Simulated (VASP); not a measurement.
# A few sheets of TaSe2: relaxation and electronic structure

How does a few sheets of TaSe2 behave as a surface?

Main program and level: VASP 6.6.1; LDA; plane waves and PAW (Se, Ta).

## 1. The starting structure

The cell holds 6 atoms: 4 Se and 2 Ta. Its edges and angles: a = 3.510 Å, b = 3.510 Å, c = 24.855 Å, α = 90.0°, β = 90.0°, γ = 120.0°. It derives from TaSe2. A few sheets cut from a layered arrangement of the crystal. Vacuum lies along c.

## 2. Surface relaxation

All atoms relax at the fixed cell.

File INCAR:

```
SYSTEM = TaSe2
PREC = Normal
ENCUT = 300
EDIFF = 1E-05
NELM = 120
ISMEAR = 0
SIGMA = 0.05
LREAL = .FALSE.
ALGO = Fast
GGA = CA
NBANDS = 23
LORBIT = 11
LWAVE = .FALSE.
LCHARG = .FALSE.
KPAR = 2
IBRION = 2
NSW = 40
ISIF = 2
EDIFFG = -0.03
POTIM = 0.4
MAXMIX = 40
IDIPOL = 3
LDIPOL = .TRUE.
DIPOL = 0.5 0.5 0.5
```

File POSCAR:

```
TaSe2
1.0
    3.5098476790      0.0000000000      0.0000000000
   -1.7549238390      3.0396172530      0.0000000000
    0.0000000000      0.0000000000     24.8546169610
Se Ta
4 2
Direct
    0.3333333330      0.6666666670      0.6982451990
    0.6666666670      0.3333333330      0.5672828860
    0.3333333330      0.6666666670      0.4327171140
    0.6666666670      0.3333333330      0.3017548010
    0.0000000000      0.0000000000      0.6327640430
    0.0000000000      0.0000000000      0.3672359570
```

File KPOINTS:

```
Automatic mesh
0
Gamma
9 9 1
0 0 0
```

PAW data sets: Se and Ta (LDA family, release 64).

Launch:

```bash
> mpirun -np 2 vasp_std
```

Log:

```text
[banner, memory and clock lines left out]
running    2 mpi-ranks, on    1 nodes
 distrk:  each k-point on    1 cores,    2 groups
 distr:  one band on    1 cores,    1 groups

 POSCAR found type information on POSCAR SeTa
 POSCAR found :  2 types and       6 ions
 LDA part: xc-table for (Slater(with rela. corr.)+CA(PZ))
 , standard interpolation
 POSCAR, INCAR and KPOINTS ok, starting setup
 FFT: planning ... GRIDC
 FFT: planning ... GRID_SOFT
 FFT: planning ... GRID
 WAVECAR not read
 entering main loop
       N       E                     dE             d eps       ncg     rms          rms(c)
DAV:   1     0.166185075330E+03    0.16619E+03   -0.92995E+03   552   0.744E+02
DAV:   2    -0.300087089270E+02   -0.19619E+03   -0.19087E+03   827   0.175E+02
DAV:   3    -0.490852710771E+02   -0.19077E+02   -0.18824E+02   713   0.633E+01
DAV:   4    -0.495724858451E+02   -0.48721E+00   -0.48494E+00   717   0.114E+01
DAV:   5    -0.495870334806E+02   -0.14548E-01   -0.14539E-01   769   0.185E+00    0.219E+01
RMM:   6    -0.471485639668E+02    0.24385E+01   -0.78597E+00   558   0.994E+00    0.101E+01
RMM:   7    -0.468905698354E+02    0.25799E+00   -0.18661E+00   562   0.600E+00    0.252E+00
RMM:   8    -0.469002788108E+02   -0.97090E-02   -0.46899E-01   601   0.272E+00    0.642E-01
RMM:   9    -0.468989513017E+02    0.13275E-02   -0.63916E-02   580   0.113E+00    0.314E-01
RMM:  10    -0.469003715863E+02   -0.14203E-02   -0.20816E-02   677   0.549E-01    0.106E-01
RMM:  11    -0.469006532787E+02   -0.28169E-03   -0.35359E-03   647   0.242E-01    0.834E-02
RMM:  12    -0.469009077759E+02   -0.25450E-03   -0.14472E-03   570   0.150E-01    0.723E-02
RMM:  13    -0.469008709770E+02    0.36799E-04   -0.38884E-04   584   0.830E-02    0.141E-02
RMM:  14    -0.469010683002E+02   -0.19732E-03   -0.14739E-04   572   0.407E-02    0.675E-03
RMM:  15    -0.469011730138E+02   -0.10471E-03   -0.68038E-05   464   0.258E-02    0.151E-02
RMM:  16    -0.469012356798E+02   -0.62666E-04   -0.48075E-05   457   0.254E-02    0.681E-03
RMM:  17    -0.469012564602E+02   -0.20780E-04   -0.11444E-05   360   0.126E-02    0.582E-03
RMM:  18    -0.469012913791E+02   -0.34919E-04   -0.56108E-06   349   0.929E-03    0.198E-03
RMM:  19    -0.469013148816E+02   -0.23503E-04   -0.25977E-06   280   0.619E-03    0.286E-03
RMM:  20    -0.469013250036E+02   -0.10122E-04   -0.10054E-06   202   0.457E-03    0.136E-03
RMM:  21    -0.469013293592E+02   -0.43556E-05   -0.94141E-07   225   0.470E-03
   1 F= -.46901329E+02 E0= -.46897960E+02  d E =-.469013E+02
 curvature:   0.00 expect dE= 0.000E+00 dE for cont linesearch  0.000E+00
 trial: gam= 0.00000 g(F)=  0.124E-01 g(S)=  0.000E+00 ort = 0.000E+00 (trialstep = 0.100E+01)
 search vector abs. value=  0.124E-01
 bond charge predicted
       N       E                     dE             d eps       ncg     rms          rms(c)
DAV:   1    -0.469087332227E+02   -0.74082E-02   -0.42731E-01   720   0.308E+00    0.418E-01
RMM:   2    -0.469096551016E+02   -0.92188E-03   -0.19280E-02   552   0.689E-01    0.180E-01
RMM:   3    -0.469099834170E+02   -0.32832E-03   -0.32776E-03   569   0.279E-01    0.108E-01
RMM:   4    -0.469105665016E+02   -0.58308E-03   -0.79170E-04   573   0.134E-01    0.692E-02
RMM:   5    -0.469107727944E+02   -0.20629E-03   -0.60481E-04   587   0.954E-02    0.904E-02
RMM:   6    -0.469105282621E+02    0.24453E-03   -0.60864E-04   590   0.102E-01    0.197E-02
RMM:   7    -0.469105787755E+02   -0.50513E-04   -0.11522E-04   576   0.436E-02    0.135E-02
RMM:   8    -0.469105986724E+02   -0.19897E-04   -0.12480E-05   338   0.175E-02    0.184E-03
RMM:   9    -0.469106034543E+02   -0.47819E-05   -0.29529E-06   317   0.841E-03
   2 F= -.46910603E+02 E0= -.46907399E+02  d E =-.927410E-02
[... from here on, the cycles between the ionic steps are left out ...]
   3 F= -.46913587E+02 E0= -.46910471E+02  d E =-.122579E-01
   4 F= -.46913584E+02 E0= -.46910461E+02  d E =-.122542E-01
   5 F= -.46914252E+02 E0= -.46911144E+02  d E =-.668085E-03
   6 F= -.46916050E+02 E0= -.46912892E+02  d E =-.246683E-02
   7 F= -.46919169E+02 E0= -.46915980E+02  d E =-.558539E-02
   8 F= -.46923331E+02 E0= -.46920056E+02  d E =-.974782E-02
   9 F= -.46922562E+02 E0= -.46919125E+02  d E =-.897865E-02
  10 F= -.46924453E+02 E0= -.46921108E+02  d E =-.108700E-01
  11 F= -.46924566E+02 E0= -.46921221E+02  d E =-.112317E-03
  12 F= -.46924903E+02 E0= -.46921561E+02  d E =-.449234E-03
  13 F= -.46925564E+02 E0= -.46922229E+02  d E =-.111060E-02
  14 F= -.46926889E+02 E0= -.46923562E+02  d E =-.243549E-02
  15 F= -.46929598E+02 E0= -.46926259E+02  d E =-.514474E-02
  16 F= -.46934712E+02 E0= -.46931333E+02  d E =-.102585E-01
  17 F= -.46944618E+02 E0= -.46941168E+02  d E =-.201646E-01
  18 F= -.46961816E+02 E0= -.46958183E+02  d E =-.373626E-01
  19 F= -.46968730E+02 E0= -.46964642E+02  d E =-.442762E-01
  20 F= -.46971940E+02 E0= -.46968071E+02  d E =-.474870E-01
  21 F= -.46972543E+02 E0= -.46968621E+02  d E =-.480891E-01
  22 F= -.46978757E+02 E0= -.46974913E+02  d E =-.621488E-02
 trial-energy change:   -0.006215  1 .order   -0.006255   -0.009704   -0.002806
 step:   0.8511(harm=  0.8383)  dis= 0.01988  next Energy=   -46.979355 (dE=-0.681E-02)
 bond charge predicted
       N       E                     dE             d eps       ncg     rms          rms(c)
DAV:   1    -0.469793222871E+02   -0.56680E-03   -0.13346E-01   566   0.171E+00    0.734E-02
RMM:   2    -0.469792897890E+02    0.32498E-04   -0.10653E-03   553   0.178E-01    0.351E-02
RMM:   3    -0.469793169950E+02   -0.27206E-04   -0.33729E-04   594   0.656E-02    0.159E-02
RMM:   4    -0.469793241484E+02   -0.71534E-05   -0.38559E-05   398   0.247E-02
  23 F= -.46979324E+02 E0= -.46975513E+02  d E =-.678157E-02
 curvature:  -0.74 expect dE=-0.453E-04 dE for cont linesearch -0.396E-05
 trial: gam= 0.01337 g(F)=  0.613E-04 g(S)=  0.000E+00 ort =-0.393E-03 (trialstep = 0.647E+00)
 search vector abs. value=  0.559E-04
 reached required accuracy - stopping structural energy minimisation
```

It took 2.4 min on 2 MPI ranks of AMD EPYC 7R43, shared host; peak memory 0.28 GiB; 4.7 min of CPU time.

Lines that name or quote the potential files are left out of all logs, and their timing lines are given in words.

Parts of OUTCAR (step 2):

```text
ion  position               nearest neighbor table
   1  0.333  0.667  0.698-   5 2.60   5 2.60   5 2.60
   2  0.667  0.333  0.567-   5 2.60   5 2.60   5 2.60
   3  0.333  0.667  0.433-   6 2.60   6 2.60   6 2.60
   4  0.667  0.333  0.302-   6 2.60   6 2.60   6 2.60
   5  0.000  0.000  0.633-   1 2.60   1 2.60   1 2.60   2 2.60   2 2.60   2 2.60
   6  0.000  0.000  0.367-   4 2.60   4 2.60   4 2.60   3 2.60   3 2.60   3 2.60

  LATTYP: Found a hexagonal cell.
 ALAT       =     3.5098476790
 C/A-ratio  =     7.0813947596

 Subroutine GETGRP returns: Found 12 space group operations
 (whereof 12 operations were pure point group operations)

The static configuration has the point symmetry D_3d.

 Found     12 irreducible k-points:

   k-points           NKPTS =     12   k-points in BZ     NKDIM =     12   number of bands    NBANDS=     23

   dimension x,y,z NGX =    16 NGY =   16 NGZ =  108
   dimension x,y,z NGXF=    32 NGYF=   32 NGZF=  216

   ENCUT  =  300.0 eV  22.05 Ry    4.70 a.u.   4.96  4.96 35.10*2*pi/ulx,y,z

   NELECT =      34.0000    total number of electrons

 k-points in reciprocal lattice and weights: Automatic mesh
   0.00000000  0.00000000  0.00000000       0.012
   0.11111111 -0.00000000  0.00000000       0.074
   0.22222222 -0.00000000  0.00000000       0.074
   0.33333333 -0.00000000  0.00000000       0.074
   0.44444444 -0.00000000  0.00000000       0.074
   0.11111111  0.11111111  0.00000000       0.074
   0.22222222  0.11111111  0.00000000       0.148
   0.33333333  0.11111111  0.00000000       0.148
   0.44444444  0.11111111  0.00000000       0.074
   0.22222222  0.22222222  0.00000000       0.074
   0.33333333  0.22222222  0.00000000       0.148
   0.33333333  0.33333333  0.00000000       0.025

 dipolmoment           0.000000      0.000000     -0.000000 electrons x Angstroem

 average (electrostatic) potential at core
       1 -64.6799       2 -64.8021       3 -64.8021       4 -64.6799       5 -43.0776
       6 -43.0776

 E-fermi :  -0.1677

 k-point     1 :       0.0000    0.0000    0.0000
  band No.  band energies     occupation
    ...
     12      -1.6558      2.00000
     13      -0.4385      2.00000
     14      -0.4385      2.00000
     15      -0.2904      1.99948
     16      -0.2904      1.99948
     17      -0.1164      0.14673
     18      -0.1164      0.14672
     19      -0.1006      0.05760
     20      -0.1006      0.05760
     21      -0.0139      0.00001
    ...

 k-point     2 :       0.1111   -0.0000    0.0000
  band No.  band energies     occupation
    ...
     13      -1.7303      2.00000
     14      -1.4323      2.00000
     15      -1.1958      2.00000
     16      -1.0640      2.00000
     17      -0.1707      1.06732
     18      -0.0407      0.00033
     19       0.5935      0.00000
     20       0.6341      0.00000
     21       0.6860      0.00000
     22       1.1742      0.00000
    ...

 k-point     3 :       0.2222   -0.0000    0.0000
  band No.  band energies     occupation
    ...
     14      -1.7942      2.00000
     15      -1.6384      2.00000
     16      -1.5619      2.00000
     17      -0.5864      2.00000
     18      -0.4405      2.00000
     19       1.0279      0.00000
     20       1.1997      0.00000
     21       1.3077      0.00000
     22       1.5740      0.00000
     23       2.8081      0.00000

  Total       -3.9979669     -3.9979669     -0.2484680     -0.0000000      0.0000000      0.0000000
  in kB      -24.1565844    -24.1565844     -1.5012978     -0.0000000      0.0000000      0.0000000
  external PRESSURE =     -16.6048222 kB  Pullay stress =       0.0000000 kB

  energy-cutoff  :      300.00
  volume of cell :      265.16
      direct lattice vectors                 reciprocal lattice vectors
     3.509847679  0.000000000  0.000000000     0.284912649  0.164494395  0.000000000
    -1.754923839  3.039617253  0.000000000     0.000000000  0.328988789  0.000000000
     0.000000000  0.000000000 24.854616961     0.000000000  0.000000000  0.040233973

 POSITION                                       TOTAL-FORCE (eV/Angst)
 -----------------------------------------------------------------------------------
     -0.00000      2.02641     17.02832         0.000000     -0.000000     -0.019997
      1.75492      1.01321     13.81672         0.000000     -0.000000      0.016980
     -0.00000      2.02641     11.03790         0.000000     -0.000000     -0.016980
      1.75492      1.01321      7.82630        -0.000000      0.000000      0.019997
     -0.00000      0.00000     15.42002         0.000000     -0.000000     -0.010280
      0.00000      0.00000      9.43460         0.000000     -0.000000      0.010280
 -----------------------------------------------------------------------------------
    total drift:                               -0.000000      0.000000     -0.000000

  FREE ENERGIE OF THE ION-ELECTRON SYSTEM (eV)
  ---------------------------------------------------
  free  energy   TOTEN  =       -46.9793241484 eV

  energy  without entropy=      -46.9717016999  energy(sigma->0) =      -46.97551292

 reached required accuracy - stopping structural energy minimisation

 vacuum level on the upper side and lower side of the slab         4.544         4.544

 total charge
# of ion       s       p       d       tot
------------------------------------------
    1        1.474   2.368   0.053   3.896
    2        1.475   2.363   0.058   3.895
    3        1.475   2.363   0.058   3.895
    4        1.474   2.368   0.053   3.896
    5        0.562   0.732   3.270   4.563
    6        0.562   0.732   3.270   4.563
--------------------------------------------------
tot          7.020  10.926   6.763  24.709

[... 3 further parts left out ...]
```

The data set Ta keeps the semicore shell frozen, which is cheaper and a little less accurate. The run keeps the 12 symmetry operations of its start, so it cannot find a distortion of lower symmetry.

The steps of the relaxation (22 of 23):

| step | energy less that of the first step (eV) | largest force (eV/Å) |
| --- | --- | --- |
| 1 | 0.0000 | 0.3287 |
| 2 | -0.0093 | 0.1780 |
| 3 | -0.0123 | 0.0577 |
| 4 | -0.0123 | 0.0584 |
| 5 | -0.0129 | 0.0587 |
| 6 | -0.0147 | 0.0779 |
| 7 | -0.0178 | 0.1272 |
| 8 | -0.0220 | 0.2606 |
| 9 | -0.0212 | 0.5975 |
| 10 | -0.0231 | 0.3883 |
| 11 | -0.0232 | 0.3910 |
| 13 | -0.0242 | 0.3921 |
| 14 | -0.0256 | 0.3915 |
| 15 | -0.0283 | 0.3927 |
| 16 | -0.0334 | 0.3857 |
| 17 | -0.0433 | 0.3814 |
| 18 | -0.0605 | 0.3732 |
| 19 | -0.0674 | 0.3799 |
| 20 | -0.0706 | 0.3708 |
| 21 | -0.0712 | 0.3733 |
| 22 | -0.0774 | 0.1065 |
| 23 | -0.0780 | 0.0200 |

The atoms that moved most (Å):

| atom | dx | dy | dz | length |
| --- | --- | --- | --- | --- |
| Se1 | 0.000 | 0.000 | -0.326 | 0.326 |
| Se4 | 0.000 | 0.000 | 0.326 | 0.326 |
| Ta6 | 0.000 | 0.000 | 0.307 | 0.307 |
| Ta5 | 0.000 | 0.000 | -0.307 | 0.307 |
| Se3 | 0.000 | 0.000 | 0.283 | 0.283 |
| Se2 | 0.000 | 0.000 | -0.283 | 0.283 |

Final coordinates:

```cif
data_structure
_symmetry_space_group_name_H-M 'P 1'
_symmetry_Int_Tables_number 1
_cell_length_a 3.5098
_cell_length_b 3.5098
_cell_length_c 24.8546
_cell_angle_alpha 90.000
_cell_angle_beta 90.000
_cell_angle_gamma 120.000
_cell_volume 265.16
loop_
_atom_site_label
_atom_site_type_symbol
_atom_site_fract_x
_atom_site_fract_y
_atom_site_fract_z
_atom_site_occupancy
Se1 Se 0.33333 0.66667 0.68512 1
Se2 Se 0.66667 0.33333 0.55590 1
Se3 Se 0.33333 0.66667 0.44410 1
Se4 Se 0.66667 0.33333 0.31488 1
Ta5 Ta 0.00000 0.00000 0.62041 1
Ta6 Ta 0.00000 0.00000 0.37959 1
```

This step gave:

| Property | Result |
| --- | --- |
| electronic cycles | 171 |
| electrons | 34 |
| free energy (TOTEN) | -46.98 eV |
| energy at zero smearing | -46.98 eV |
| Fermi energy | -0.1677 eV |
| labelled metallic, from the levels on this mesh | yes |
| dipole moment | 0, 0, 0 e·Å |

The run ended after 23 ionic steps, 0.078 eV below its first step, once the forces on the free atoms met EDIFFG = -0.03.

Only the dipole across the slab is computed (IDIPOL = 3); zeros along the plane are no results.

(Continued in part 2 of 3.)

[Lines on the potential files, build, host, timing and source positions are cut from VASP's logs without a mark.]

[Logs are printed without paths, hosts, clocks, repeated set-up lines and the standing remarks that a program may print on its own settings, such as how far it seeks lower states.]

[Hosts, paths, dates, database ids (printed as entryN), source tags and the programs' standing remarks are cut or masked in the printed files.]

[In band tables of VASP the shares of atoms and orbitals are scaled to a sum of 1 inside the atoms' spheres.]

[Runs that stopped without an error message from VASP are left out.]
